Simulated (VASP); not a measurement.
# YbB2Ru3 (P1) in VASP: single point with r2SCAN

Aim: the single point of YbB2Ru3 with r2SCAN.

Program: VASP 6.6.1. These are calculated values, not measurements. Logs are shortened: lines on timing, memory, paths and dates and some standing lists are left out, and cuts for length are marked.

### Step 1. The cell of the first run

The typed cell holds 6 atoms: a = 5.454 Å, b = 5.454 Å, c = 3.003 Å, α = 90.00°, β = 90.00°, γ = 120.00°.

### Step 2. Single point, r2SCAN

POSCAR reads:

```
YbB2Ru3
1.0
    5.4540000000      0.0000000000      0.0000000000
   -2.7270000000      4.7233000000      0.0000000000
    0.0000000000      0.0000000000      3.0030000000
Yb B Ru
1 2 3
Direct
    0.0349700002      0.0313600004      0.0343400000
    0.3422600003      0.6726900006      0.0385600000
    0.6467799996      0.3007799992      0.9603100000
    0.4926200005      0.9857500011      0.5001500000
    0.5286299997      0.5168099994      0.4987400000
    0.0394999997      0.4946099994      0.5112900000
```

INCAR.step1 reads:

```
PREC = Accurate ; ENCUT = 520
ISMEAR = -1 ; SIGMA = 0.05
LREAL = F ; LASPH = T
NELM = 60 ; NBANDS = 45
GGA = PE ; ALGO = Normal
EDIFF = 1E-4 ; LWAVE = T
LCHARG = F
```

INCAR.step2 reads:

```
PREC = Accurate ; ENCUT = 520
EDIFF = 1E-6 ; ISMEAR = -1
SIGMA = 0.05 ; LREAL = F
LASPH = T ; NELM = 60
ALGO = Normal ; ISIF = 2
LWAVE = F ; LCHARG = T
METAGGA = R2SCAN ; LMIXTAU = T
LELF = T ; LVHAR = T
NBANDS = 45 ; ISTART = 1
```

KPOINTS reads:

```
Automatic mesh
0
Gamma
  3 3 5
```

Potentials or basis: VASP PAW PBE potentials, release 64 (Yb, B, Ru_pv).

The run is started by

```bash
> cat potpaw_PBE.64/Yb/POTCAR potpaw_PBE.64/B/POTCAR potpaw_PBE.64/Ru_pv/POTCAR > POTCAR
> cp INCAR.step1 INCAR
> mpirun -np 1 vasp_std > vasp.out
> cp INCAR.step2 INCAR
> mpirun -np 1 vasp_std > vasp.out
```

OUTCAR:

```text
PREC = Accurate
   ENCUT = 520
   EDIFF = 1E-6
   ISMEAR = -1
   LREAL = F
   LASPH = T
   NELM = 60
   ISIF = 2
   METAGGA = R2SCAN
   ISTART = 1

 ion  position               nearest neighbor table
   1  0.035  0.031  0.034-   6 2.89   3 2.91   6 2.96   4 2.98   5 3.01   4 3.08   5 3.11   5 3.12
                             4 3.17   5 3.22   4 3.26   6 3.27   6 3.33
   2  0.342  0.673  0.039-   6 2.02   4 2.03   5 2.13   6 2.14   4 2.19   5 2.29
   3  0.647  0.301  0.960-   4 2.03   5 2.12   4 2.20   5 2.28   6 2.29   6 2.49   1 2.91
   4  0.493  0.986  0.500-   2 2.03   3 2.03   2 2.19   3 2.20   6 2.58   5 2.66   5 2.80   6 2.88
                             1 2.98   1 3.08   1 3.17   1 3.26
   5  0.529  0.517  0.499-   3 2.12   2 2.13   3 2.28   2 2.29   6 2.61   4 2.66   4 2.80   6 2.85
                             1 3.01   1 3.11   1 3.12   1 3.22
   6  0.039  0.495  0.511-   2 2.02   2 2.14   3 2.29   3 2.49   4 2.58   5 2.61   5 2.85   4 2.88
                             1 2.89   1 2.96   1 3.27   1 3.33

  LATTYP: Found a hexagonal cell.
 ALAT       =     5.4540000000
 C/A-ratio  =     0.5506050605

  Lattice vectors:

 A1 = (   5.4540000000,   0.0000000000,   0.0000000000)
 A2 = (  -2.7270000000,   4.7233000000,   0.0000000000)
 A3 = (   0.0000000000,   0.0000000000,   3.0030000000)

Analysis of symmetry for initial positions (statically):
=====================================================================
 Subroutine PRICEL returns:
 Original cell was already a primitive cell.

 Routine SETGRP: Setting up the symmetry group for a
 hexagonal supercell.

 Subroutine GETGRP returns: Found  1 space group operations
 (whereof  1 operations were pure point group operations)
 out of a pool of 24 trial point group operations.

The static configuration has the point symmetry C_1 .

Analysis of symmetry for dynamics (positions and initial velocities):
=====================================================================
 Subroutine PRICEL returns:
 Original cell was already a primitive cell.

 Routine SETGRP: Setting up the symmetry group for a
 hexagonal supercell.

 Subroutine GETGRP returns: Found  1 space group operations
 (whereof  1 operations were pure point group operations)
 out of a pool of 24 trial point group operations.

The dynamic configuration has the point symmetry C_1 .

 Subroutine INISYM returns: Found  1 space group operations
 (whereof  1 operations are pure point group operations),
 and found     1 'primitive' translations

[... 102 lines left out ...]
   EDIFFG = 0.1E-04   stopping-criterion for IOM
   NSW    =      0    number of steps for IOM
   IBRION =     -1    ionic relax: 0-MD 1-quasi-New 2-CG
   NFREE  =      0    steps in history (QN), initial steepest desc. (CG)
   ISIF   =      2    stress and relaxation
   ISYM   =      2    0-nonsym 1-usesym 2-fastsym
   POTIM  = 0.5000    time-step for ionic-motion
   TEBEG  =    0.0;   TEEND  =   0.0 temperature during run
   PSTRESS=    0.0 pullay stress
   NELECT =      72.0000    total number of electrons
   NUPDOWN=      -1.0000    fix difference up-down
   EMIN   =  10.00;   EMAX   =-10.00  energy-range for DOS
   EFERMI =   0.00;   METHOD = LEGACY
   ISMEAR =    -1;   SIGMA  =   0.05  broadening in eV -4-tet -1-fermi 0-gaus
   EFERMI_NEDOS =   21; number of points for ismear=-14 and -15
   IALGO  =     38    algorithm
   IMIX   =      4    mixing-type and parameters
     AMIX     =   0.40;   BMIX     =  1.00
     AMIX_MAG =   1.60;   BMIX_MAG =  1.00
  volume/ion in A,a.u.               =      12.89        87.01
  Fermi-wavevector in a.u.,A,eV,Ry     =   1.598381  3.020502 34.760465  2.554822
  Thomas-Fermi vector in A             =   2.695840
   LORBIT       =      0    0 simple, 1 ext, 2 COOP (PROOUT), +10 PAW based schemes
   METAGGA = R2SCAN    functional components
   LHFCALC =     F    Hartree Fock is set to
   AEXX    =    0.0000 exact exchange contribution
   IVDW    =     0    specifies the selected vdW correction
   LEPSILON=     F    determine dielectric tensor
   LRPA    =     F    only Hartree local field effects (RPA)
 non-spin polarized calculation
  energy-cutoff  :      520.00
  volume of cell :       77.36
 maximum number of plane-waves:      2112
 NGX is ok and might be reduce to    42
   NGX = 21   NGY = 21   NGZ = 11

 number of electron      71.9999999 magnetization

 Free energy of the ion-electron system (eV)
  ---------------------------------------------------
  ext. energy  EPLUGINS =         0.00000000
  ---------------------------------------------------
  free energy    TOTEN  =      -128.19650947 eV

  energy without entropy =     -128.13149579  energy(sigma->0) =     -128.16400263

 E-fermi :   8.3488     XC(G=0): -14.0710

 val. band max:        8.3401981389   @ k =   0.3333  -0.3333   0.2000
 cond. band min:       8.3543713744   @ k =  -0.3333   0.0000   0.2000
 fundamental gap:      0.0141732355
 Fermi energy:         8.3487799560

 k-point     1 :       0.0000    0.0000    0.0000
  band No.  band energies     occupation
      1     -44.4825      2.00000
      2     -36.1412      2.00000
      3     -35.5918      2.00000
      4     -35.5256      2.00000
      5     -35.4380      2.00000
      6     -35.2703      2.00000
[... 1093 lines left out ...]
     44      14.7032      0.00000
     45      15.1133      0.00000

------------------------ aborting loop because EDIFF is reached ----------------------------------------

  FORCE on cell =-STRESS in cart. coord.  units (eV):
  Direction    XX          YY          ZZ          XY          YZ          ZX
  --------------------------------------------------------------------------------------
  -------------------------------------------------------------------------------------
  Total        1.9020461      5.3602001      2.6071291      0.2655221      1.1269895      0.2644669
  in kB       39.3926895    111.0134478     53.9954442      5.4991458     23.3407317      5.4772922
  external PRESSURE =      68.1338605 kB  Pullay stress =       0.0000000 kB

 VOLUME and BASIS-vectors are now :
 -----------------------------------------------------------------------------
  energy-cutoff  :      520.00
  volume of cell :       77.36
      direct lattice vectors                 reciprocal lattice vectors
     5.454000000  0.000000000  0.000000000     0.183351669  0.105858192  0.000000000
    -2.727000000  4.723300000  0.000000000     0.000000000  0.211716385  0.000000000
     0.000000000  0.000000000  3.003000000     0.000000000  0.000000000  0.333000333

 POSITION                                       TOTAL-FORCE (eV/Angst)
 -----------------------------------------------------------------------------------
      0.10521      0.14812      0.10312        -0.184332     -0.773598     -0.432679
      0.03226      3.17732      0.11580         0.611111     -0.761376     -2.132183
      2.70731      1.42067      2.88381         0.413387      1.241963      1.644127
     -0.00139      4.65599      1.50195         0.761716      2.267556      0.189723
      1.47381      2.44105      1.49772         1.757036     -0.688988      0.198978
     -1.13337      2.33619      1.53540        -3.358918     -1.285557      0.532034
 -----------------------------------------------------------------------------------
    total drift:                                0.000361     -0.006748     -0.007759

  FREE ENERGIE OF THE ION-ELECTRON SYSTEM (eV)
  ---------------------------------------------------
  free  energy   TOTEN  =      -128.1965094705 eV

  energy  without entropy=     -128.1314957933  energy(sigma->0) =     -128.16400263
```

OSZICAR.step1:

```text
N       E                     dE             d eps       ncg     rms          rms(c)
DAV:   1     0.683024874220E+03    0.68302E+03   -0.35493E+04  3350   0.869E+03
DAV:   2     0.249372968962E+02   -0.65809E+03   -0.63689E+03  3131   0.136E+03
DAV:   3    -0.434115592661E+02   -0.68349E+02   -0.65557E+02  3246   0.227E+02
[... 33 lines left out ...]
DAV:  37    -0.459363746136E+02    0.20910E-02   -0.86127E-03  2556   0.505E+00    0.672E-01
DAV:  38    -0.459363341918E+02    0.40422E-04   -0.11149E-03  2820   0.743E-01    0.687E-01
DAV:  39    -0.459370263490E+02   -0.69216E-03   -0.36852E-04  1656   0.874E-01    0.874E-01
DAV:  40    -0.459359869749E+02    0.10394E-02   -0.89994E-04  1663   0.149E+00    0.521E-01
DAV:  41    -0.459358174276E+02    0.16955E-03   -0.17824E-04  1409   0.683E-01    0.354E-01
DAV:  42    -0.459358327006E+02   -0.15273E-04   -0.95793E-05  1354   0.258E-01
   1 F= -.45935833E+02 E0= -.45900709E+02  d E =-.702472E-01
```

Wall time 20 min (1 thread of Oxide Virtual Turin-like, shared host); peak memory 0.23 GiB.

Results:

* Free energy: -128.1965 eV
* Pressure: 6.8 GPa
* Largest force: 3.636 eV/Å
* Band gap on the k mesh: zero (bands 36 and 37 overlap by 0.30 eV)

Forces in eV/Å, atoms in the order of the input:
```
Yb  -0.184 -0.774 -0.433
B    0.611 -0.761 -2.132
B    0.413  1.242  1.644
Ru   0.762  2.268  0.190
Ru   1.757 -0.689  0.199
Ru  -3.359 -1.286  0.532
```

Stress tensor (GPa, compression positive):
```
 3.94  0.55  0.55
 0.55 11.10  2.33
 0.55  2.33  5.40
```

Levels at points of the mesh, in eV from the Fermi level:
| k point | band 32 | band 33 | band 34 | band 35 | band 36 | band 37 | band 38 | band 39 | band 40 | band 41 |
| --- | --- | --- | --- | --- | --- | --- | --- | --- | --- | --- |
| (0.00, 0.00, 0.00) | -0.45 | -0.28 | -0.25 | -0.02 | 0.04 | 0.10 | 0.48 | 2.07 | 2.37 | 2.83 |

Caveat: the k points lie up to 0.44 Å⁻¹ apart; the PAW data sets were made with another functional, which shifts forces and pressure a little; spin-orbit coupling is left out, which moves the levels of the heavy elements. Spin polarisation is off, so any magnetic state and its effect on volume and gap are missing.
